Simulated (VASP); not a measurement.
# WS2 (Tungstenite): the relaxed cell at several levels

Which functional gives the lattice of WS2 (Tungstenite) as experiment finds it, and is a dearer one worth its cost? The levels: LDA, PBEsol, PBE, r2SCAN, PBE + D3(BJ), r2SCAN + rVV10, PBEsol + D3(BJ) and AM05. The start is a cell from a database of measured crystal structures.

Program: VASP 6.6.1. Level of theory: LDA; plane waves and PAW (W, S), in the first sound run; inputs show where later runs differ. Results are calculated unless marked as measured.

**What experiment says.**

“Extraordinary room-temperature photoluminescence in WS2 monolayers” (2012, arxiv:1208.1325) quotes from earlier work for WS2, 2H (bulk): lattice constant a 3.1532 Å [literature value]; lattice constant c 12.323 Å [literature value].

**1. Starting point**

Before any relaxation, the start is as follows. Symmetry: P6_3/mmc, No. 194, hexagonal system. Conventional cell: a = 3.153 Å, b = 3.153 Å, c = 12.323 Å, α = 90.00°, β = 90.00°, γ = 120.00°. Nearest to W lie 6 S at 2.40 Å. Nearest to S lie 3 W at 2.40 Å. Farther neighbours and most contacts between anions are not listed.

As a file:

```cif
data_structure
_symmetry_space_group_name_H-M 'P 1'
_symmetry_Int_Tables_number 1
_cell_length_a 3.1532
_cell_length_b 3.1532
_cell_length_c 12.3230
_cell_angle_alpha 90.000
_cell_angle_beta 90.000
_cell_angle_gamma 120.000
_cell_volume 106.11
loop_
_atom_site_label
_atom_site_type_symbol
_atom_site_fract_x
_atom_site_fract_y
_atom_site_fract_z
_atom_site_occupancy
W1 W 0.33333 0.66667 0.25000 1
W2 W 0.66667 0.33333 0.75000 1
S3 S 0.33333 0.66667 0.62250 1
S4 S 0.66667 0.33333 0.12250 1
S5 S 0.33333 0.66667 0.87750 1
S6 S 0.66667 0.33333 0.37750 1
```

**2. Relaxation with LDA**

The start need not lie at this functional's minimum. ISIF = 3 frees volume, shape and positions, and EDIFFG sets the threshold on forces and stress at which the search stops. LDA, the lowest rung, knows the local density alone.

The input, INCAR:

```
SYSTEM = WS2
PREC = Accurate
ENCUT = 520
EDIFF = 1E-06
NELM = 100
ISMEAR = -1
SIGMA = 0.05
LREAL = .FALSE.
ALGO = Normal
GGA = CA
NBANDS = 24
LASPH = .TRUE.
LORBIT = 11
LWAVE = .FALSE.
LCHARG = .FALSE.
KPAR = 4
IBRION = 2
NSW = 60
ISIF = 3
EDIFFG = -0.01
```

The input, POSCAR:

```
WS2
1.0
    3.1532000000      0.0000000000      0.0000000000
   -1.5766000000      2.7307513032      0.0000000000
    0.0000000000      0.0000000000     12.3230000000
W S
2 4
Direct
    0.3333333333      0.6666666667      0.2500000000
    0.6666666667      0.3333333333      0.7500000000
    0.3333333333      0.6666666667      0.6225000000
    0.6666666667      0.3333333333      0.1225000000
    0.3333333333      0.6666666667      0.8775000000
    0.6666666667      0.3333333333      0.3775000000
```

The input, KPOINTS:

```
Automatic mesh
0
Gamma
10 10 3
0 0 0
```

The projector-augmented-wave data sets are W and S (PBE family, release 64).

The run is started by

```bash
mpirun -np 4 vasp_std
```

The log of the run:

```text
[banner, memory and clock lines left out]
running    4 mpi-ranks, on    1 nodes
 distrk:  each k-point on    1 cores,    4 groups
 distr:  one band on    1 cores,    1 groups

 POSCAR found type information on POSCAR W S
 POSCAR found :  2 types and       6 ions
|                                                                             |
|               ----> ADVICE to this user running VASP <----                  |
|                                                                             |
|     You enforced a specific xc type in the INCAR file but a different       |
|     [... a line on the potential file left out ...]
|     I HOPE YOU KNOW WHAT YOU ARE DOING!                                     |
|                                                                             |

 LDA part: xc-table for (Slater(with rela. corr.)+CA(PZ))
 , standard interpolation
 POSCAR, INCAR and KPOINTS ok, starting setup
 FFT: planning ... GRIDC
 FFT: planning ... GRID_SOFT
 FFT: planning ... GRID
 WAVECAR not read
 entering main loop
       N       E                     dE             d eps       ncg     rms          rms(c)
DAV:   1     0.182416199717E+03    0.18242E+03   -0.16239E+04  1344   0.133E+03
DAV:   2    -0.406295044425E+02   -0.22305E+03   -0.21568E+03  1856   0.287E+02
DAV:   3    -0.552308235931E+02   -0.14601E+02   -0.14512E+02  1800   0.706E+01
DAV:   4    -0.555166656274E+02   -0.28584E+00   -0.28530E+00  1816   0.111E+01
DAV:   5    -0.555232830078E+02   -0.66174E-02   -0.66145E-02  1880   0.151E+00    0.427E+01
DAV:   6    -0.532017746159E+02    0.23215E+01   -0.10226E+01  2024   0.160E+01    0.187E+01
DAV:   7    -0.529113491470E+02    0.29043E+00   -0.36908E+00  1816   0.107E+01    0.944E+00
DAV:   8    -0.527520134544E+02    0.15934E+00   -0.50178E-01  1880   0.467E+00    0.142E+00
DAV:   9    -0.527454946318E+02    0.65188E-02   -0.81111E-02  1912   0.153E+00    0.560E-01
DAV:  10    -0.527436613443E+02    0.18333E-02   -0.15151E-02  1912   0.714E-01    0.334E-01
DAV:  11    -0.527435567347E+02    0.10461E-03   -0.16295E-03  1912   0.237E-01    0.123E-01
DAV:  12    -0.527434952584E+02    0.61476E-04   -0.28669E-04  1872   0.113E-01    0.611E-02
DAV:  13    -0.527434932187E+02    0.20397E-05   -0.28941E-05  1904   0.281E-02    0.905E-03
DAV:  14    -0.527434927877E+02    0.43097E-06   -0.26937E-06  1520   0.903E-03
   1 F= -.52743493E+02 E0= -.52743492E+02  d E =-.527435E+02
 curvature:   0.00 expect dE= 0.000E+00 dE for cont linesearch  0.000E+00
 trial: gam= 0.00000 g(F)=  0.132E-01 g(S)=  0.111E+00 ort = 0.000E+00 (trialstep = 0.100E+01)
 search vector abs. value=  0.124E+00
 bond charge predicted
       N       E                     dE             d eps       ncg     rms          rms(c)
DAV:   1    -0.528615398987E+02   -0.11805E+00   -0.70900E+00  1400   0.154E+01    0.607E+00
DAV:   2    -0.527039030889E+02    0.15764E+00   -0.35817E-01  1544   0.341E+00    0.417E+00
DAV:   3    -0.526518148576E+02    0.52088E-01   -0.13761E-01  1560   0.178E+00    0.816E-01
DAV:   4    -0.526504239590E+02    0.13909E-02   -0.44511E-03  1664   0.416E-01    0.439E-01
DAV:   5    -0.526503575283E+02    0.66431E-04   -0.92304E-04  1664   0.171E-01    0.193E-01
DAV:   6    -0.526502433255E+02    0.11420E-03   -0.47092E-04  1664   0.115E-01    0.541E-02
DAV:   7    -0.526502399981E+02    0.33274E-05   -0.34092E-05  1776   0.357E-02    0.217E-02
DAV:   8    -0.526502399996E+02   -0.15402E-08   -0.22779E-06  1272   0.949E-03
   2 F= -.52650240E+02 E0= -.52650239E+02  d E =0.932528E-01
[... from here on, the cycles between the ionic steps are left out ...]
   3 F= -.52762050E+02 E0= -.52762050E+02  d E =-.185576E-01
   4 F= -.52762053E+02 E0= -.52762052E+02  d E =-.185598E-01
   5 F= -.52763596E+02 E0= -.52763596E+02  d E =-.154362E-02
   6 F= -.52763597E+02 E0= -.52763596E+02  d E =-.154396E-02
   7 F= -.52763846E+02 E0= -.52763846E+02  d E =-.249966E-03
   8 F= -.52764305E+02 E0= -.52764304E+02  d E =-.708007E-03
   9 F= -.52763957E+02 E0= -.52763956E+02  d E =-.360053E-03
  10 F= -.52764384E+02 E0= -.52764383E+02  d E =-.787667E-03
  11 F= -.52764444E+02 E0= -.52764443E+02  d E =-.593275E-04
  12 F= -.52764606E+02 E0= -.52764605E+02  d E =-.221993E-03
  13 F= -.52764861E+02 E0= -.52764861E+02  d E =-.477299E-03
 curvature:  -1.34 expect dE=-0.118E-02 dE for cont linesearch -0.123E-03
 ZBRENT: increasing intervall
 opt :   0.5064  next Energy=   -52.765088 (dE=-0.703E-03)
 bond charge predicted
       N       E                     dE             d eps       ncg     rms          rms(c)
DAV:   1    -0.527664524754E+02   -0.15903E-02   -0.13684E-01  1344   0.175E+00    0.426E-01
DAV:   2    -0.527654524083E+02    0.10001E-02   -0.76806E-03  1368   0.598E-01    0.193E-01
DAV:   3    -0.527652210135E+02    0.23139E-03   -0.38066E-04  1720   0.110E-01    0.118E-01
DAV:   4    -0.527650870215E+02    0.13399E-03   -0.51240E-04  1368   0.975E-02    0.322E-02
DAV:   5    -0.527650843447E+02    0.26768E-05   -0.36778E-05  1928   0.379E-02    0.250E-02
DAV:   6    -0.527650843193E+02    0.25433E-07   -0.58446E-06  1672   0.145E-02
  14 F= -.52765084E+02 E0= -.52765083E+02  d E =-.700119E-03
 curvature:  -2.46 expect dE=-0.134E-03 dE for cont linesearch -0.140E-04
 trial: gam=-0.06500 g(F)=  0.383E-05 g(S)=  0.504E-04 ort = 0.377E-03 (trialstep = 0.120E+00)
 search vector abs. value=  0.111E-03
 reached required accuracy - stopping structural energy minimisation
```

Elapsed: 4.4 min, on 4 MPI ranks of AMD EPYC 7R43, shared host; peak memory 0.8 GiB; 17 min of CPU time.

Lines that name or quote the potential files are left out of all logs, and their timing lines are given in words.

From OUTCAR (step 2):

```text
ion  position               nearest neighbor table
   1  0.333  0.667  0.250-   4 2.40   6 2.40   4 2.40   6 2.40   4 2.40   6 2.40
   2  0.667  0.333  0.750-   3 2.40   5 2.40   3 2.40   5 2.40   3 2.40   5 2.40
   3  0.333  0.667  0.623-   2 2.40   2 2.40   2 2.40
   4  0.667  0.333  0.123-   1 2.40   1 2.40   1 2.40
   5  0.333  0.667  0.877-   2 2.40   2 2.40   2 2.40
   6  0.667  0.333  0.377-   1 2.40   1 2.40   1 2.40

  LATTYP: Found a hexagonal cell.
 ALAT       =     3.1532000000
 C/A-ratio  =     3.9080933655

 Subroutine GETGRP returns: Found 24 space group operations
 (whereof 12 operations were pure point group operations)

The static configuration has the point symmetry D_3d.
 The point group associated with its full space group is D_6h.

 Found     28 irreducible k-points:

   k-points           NKPTS =     28   k-points in BZ     NKDIM =     28   number of bands    NBANDS=     24

   dimension x,y,z NGX =    24 NGY =   24 NGZ =   96
   dimension x,y,z NGXF=    48 NGYF=   48 NGZF=  192

   ENCUT  =  520.0 eV  38.22 Ry    6.18 a.u.   5.86  5.86 22.91*2*pi/ulx,y,z

   NELECT =      36.0000    total number of electrons

 k-points in reciprocal lattice and weights: Automatic mesh
   0.00000000  0.00000000  0.00000000       0.003
   0.10000000 -0.00000000  0.00000000       0.020
   0.20000000 -0.00000000  0.00000000       0.020
   0.30000000 -0.00000000  0.00000000       0.020
   0.40000000  0.00000000  0.00000000       0.020
   0.50000000 -0.00000000  0.00000000       0.010
   0.10000000  0.10000000  0.00000000       0.020
   0.20000000  0.10000000  0.00000000       0.040
   0.30000000  0.10000000  0.00000000       0.040
[...]
0.40000000  0.20000000  0.33333333       0.040
   0.30000000  0.30000000  0.33333333       0.040

 average (electrostatic) potential at core
       1 -39.1959       2 -39.1959       3 -85.3956       4 -85.3956       5 -85.3956
       6 -85.3956

 E-fermi :   6.9387

 k-point     1 :       0.0000    0.0000    0.0000
  band No.  band energies     occupation
    ...
     14       4.3127      2.00000
     15       4.3127      2.00000
     16       5.1054      2.00000
     17       5.1333      2.00000
     18       6.5260      1.99948
     19       8.8653      0.00000
     20       8.8653      0.00000
     21       8.8787      0.00000
     22       8.8787      0.00000
     23       8.9241      0.00000
    ...

 k-point     2 :       0.1000   -0.0000    0.0000
  band No.  band energies     occupation
    ...
     14       4.0469      2.00000
     15       4.3056      2.00000
     16       5.1634      2.00000
     17       5.2791      2.00000
     18       6.1822      2.00000
     19       8.6101      0.00000
     20       8.7204      0.00000
     21       8.7488      0.00000
     22       8.8191      0.00000
     23       8.8436      0.00000
    ...

 k-point     3 :       0.2000   -0.0000    0.0000
  band No.  band energies     occupation
    ...
     14       3.6425      2.00000
     15       4.0604      2.00000
     16       4.9634      2.00000
     17       5.0580      2.00000
     18       5.3178      2.00000
     19       7.8869      0.00000
     20       8.4460      0.00000
     21       8.7285      0.00000
     22       8.7461      0.00000
     23       8.8006      0.00000
    ...

  Total       -0.0556682     -0.0556682     -0.0087510      0.0000000     -0.0000000      0.0000000
  in kB       -0.8635275     -0.8635275     -0.1357466      0.0000000     -0.0000000      0.0000000
  external PRESSURE =      -0.6209339 kB  Pullay stress =       0.0000000 kB

  energy-cutoff  :      520.00
  volume of cell :      103.29
      direct lattice vectors                 reciprocal lattice vectors
     3.130911639 -0.000000000 -0.000000000     0.319395791  0.184403246  0.000000000
    -1.565455819  2.711449016  0.000000000     0.000000000  0.368806492  0.000000000
    -0.000000000 -0.000000000 12.166593620     0.000000000 -0.000000000  0.082192274

 POSITION                                       TOTAL-FORCE (eV/Angst)
 -----------------------------------------------------------------------------------
     -0.00000      1.80763      3.04165        -0.000000     -0.000000     -0.000000
      1.56546      0.90382      9.12495        -0.000000     -0.000000     -0.000000
     -0.00000      1.80763      7.55928         0.000000      0.000000     -0.004454
      1.56546      0.90382      1.47599        -0.000000      0.000000     -0.004454
     -0.00000      1.80763     10.69061         0.000000     -0.000000      0.004454
      1.56546      0.90382      4.60731        -0.000000     -0.000000      0.004454
 -----------------------------------------------------------------------------------
    total drift:                               -0.000000      0.000000     -0.000000

  FREE ENERGIE OF THE ION-ELECTRON SYSTEM (eV)
  ---------------------------------------------------
  free  energy   TOTEN  =       -52.7650843193 eV

  energy  without entropy=      -52.7650822244  energy(sigma->0) =      -52.76508327

 reached required accuracy - stopping structural energy minimisation

 total charge
# of ion       s       p       d       tot
------------------------------------------
    1        0.567   0.728   4.410   5.705
    2        0.567   0.728   4.410   5.705
    3        1.350   2.343   0.000   3.693
    4        1.350   2.343   0.000   3.693
    5        1.350   2.343   0.000   3.693
    6        1.350   2.343   0.000   3.693
--------------------------------------------------
tot          6.534  10.827   8.819  26.180

[... 3 further parts left out ...]
```

The gap is read on the k-mesh alone, so it is an upper bound where the band edges lie off the mesh. The bonds form layers, held to each other by dispersion, which LDA lacks; its overbinding stands in for it by accident. The PAW data sets were made with PBE, though LDA sets exist; this is a small mismatch. The data set W keeps the semicore shell frozen, which is cheaper and a little less accurate. The run keeps the 24 symmetry operations of its start, so it cannot find a distortion of lower symmetry.

Relaxation path:

| step | energy less that of the first step (eV) | largest force (eV/Å) | pressure (GPa) | volume (Å³) |
| --- | --- | --- | --- | --- |
| 1 | 0.0000 | 0.2616 | -3.23 | 106.11 |
| 2 | 0.0933 | 1.0378 | 8.33 | 100.73 |
| 3 | -0.0186 | 0.0900 | -0.18 | 104.51 |
| 4 | -0.0186 | 0.0978 | -0.11 | 104.48 |
| 5 | -0.0201 | 0.0269 | -0.02 | 104.15 |
| 6 | -0.0201 | 0.0281 | -0.01 | 104.16 |
| 7 | -0.0204 | 0.0164 | -0.09 | 104.11 |
| 8 | -0.0208 | 0.0181 | -0.33 | 103.97 |
| 9 | -0.0205 | 0.0866 | -0.80 | 103.69 |
| 10 | -0.0209 | 0.0369 | -0.47 | 103.89 |
| 11 | -0.0210 | 0.0351 | -0.45 | 103.86 |
| 12 | -0.0211 | 0.0295 | -0.39 | 103.78 |
| 13 | -0.0214 | 0.0186 | -0.28 | 103.62 |
| 14 | -0.0216 | 0.0045 | -0.06 | 103.29 |

| conventional cell, symmetrised | before | after | change |
| --- | --- | --- | --- |
| a (Å) | 3.153 | 3.131 | -0.7 % |
| b (Å) | 3.153 | 3.131 | -0.7 % |
| c (Å) | 12.323 | 12.167 | -1.3 % |
| volume (Å³/atom) | 17.68 | 17.21 | -2.7 % |

The atoms that moved most (Å, as changes of fractional coordinates times the final cell):

| atom | dx | dy | dz | length |
| --- | --- | --- | --- | --- |
| S3 | 0.000 | 0.000 | -0.014 | 0.014 |
| S5 | 0.000 | 0.000 | 0.014 | 0.014 |
| S6 | 0.000 | 0.000 | 0.014 | 0.014 |
| S4 | 0.000 | 0.000 | -0.014 | 0.014 |

Final coordinates:

```
W S
1.0
     3.13091    0.00000    0.00000
    -1.56546    2.71145    0.00000
     0.00000    0.00000   12.16659
W S
2 4
Direct
  0.33333 0.66667 0.25000
  0.66667 0.33333 0.75000
  0.33333 0.66667 0.62131
  0.66667 0.33333 0.12131
  0.33333 0.66667 0.87869
  0.66667 0.33333 0.37869
```

Numbers from this step:

* electrons: 36
* bands: 24
* irreducible k-points: 28
* symmetry operations: 24
* free energy (TOTEN): -52.7651 eV
* Fermi energy: 6.939 eV
* pressure: -0.06209 GPa
* metallic: no
* valence top at k: 0, 0, 0
* conduction bottom at k: 0.2, 0.2, 0
* least direct gap at k: 0.3, 0.3, 0
* SCF cycles over all ionic steps: 93
* gap on the k-mesh: 0.9250 eV
* least direct gap on the k-mesh: 2.209 eV

It ends with a largest force of 0.004 eV/Å and a pressure of -0.06 GPa. The volume lies -2.7 % from that of the database's start, which holds the thermal and zero-point expansion of its experiment. The conventional cell has a = 3.131 and c = 12.167 Å.

(Continued in part 2 of 4.)

[Lines on the potential files, build, host, timing and source positions are cut from VASP's logs without a mark.]

[Logs are printed without paths, hosts, clocks, repeated set-up lines and the standing remarks that a program may print on its own settings, such as how far it seeks lower states.]

[Hosts, paths, dates, database ids (printed as entryN), source tags and the programs' standing remarks are cut or masked in the printed files.]

[A measured line is paired with the nearest computed mode of its activity, which favours agreement.]

[In band tables of VASP the shares of atoms and orbitals are scaled to a sum of 1 inside the atoms' spheres.]
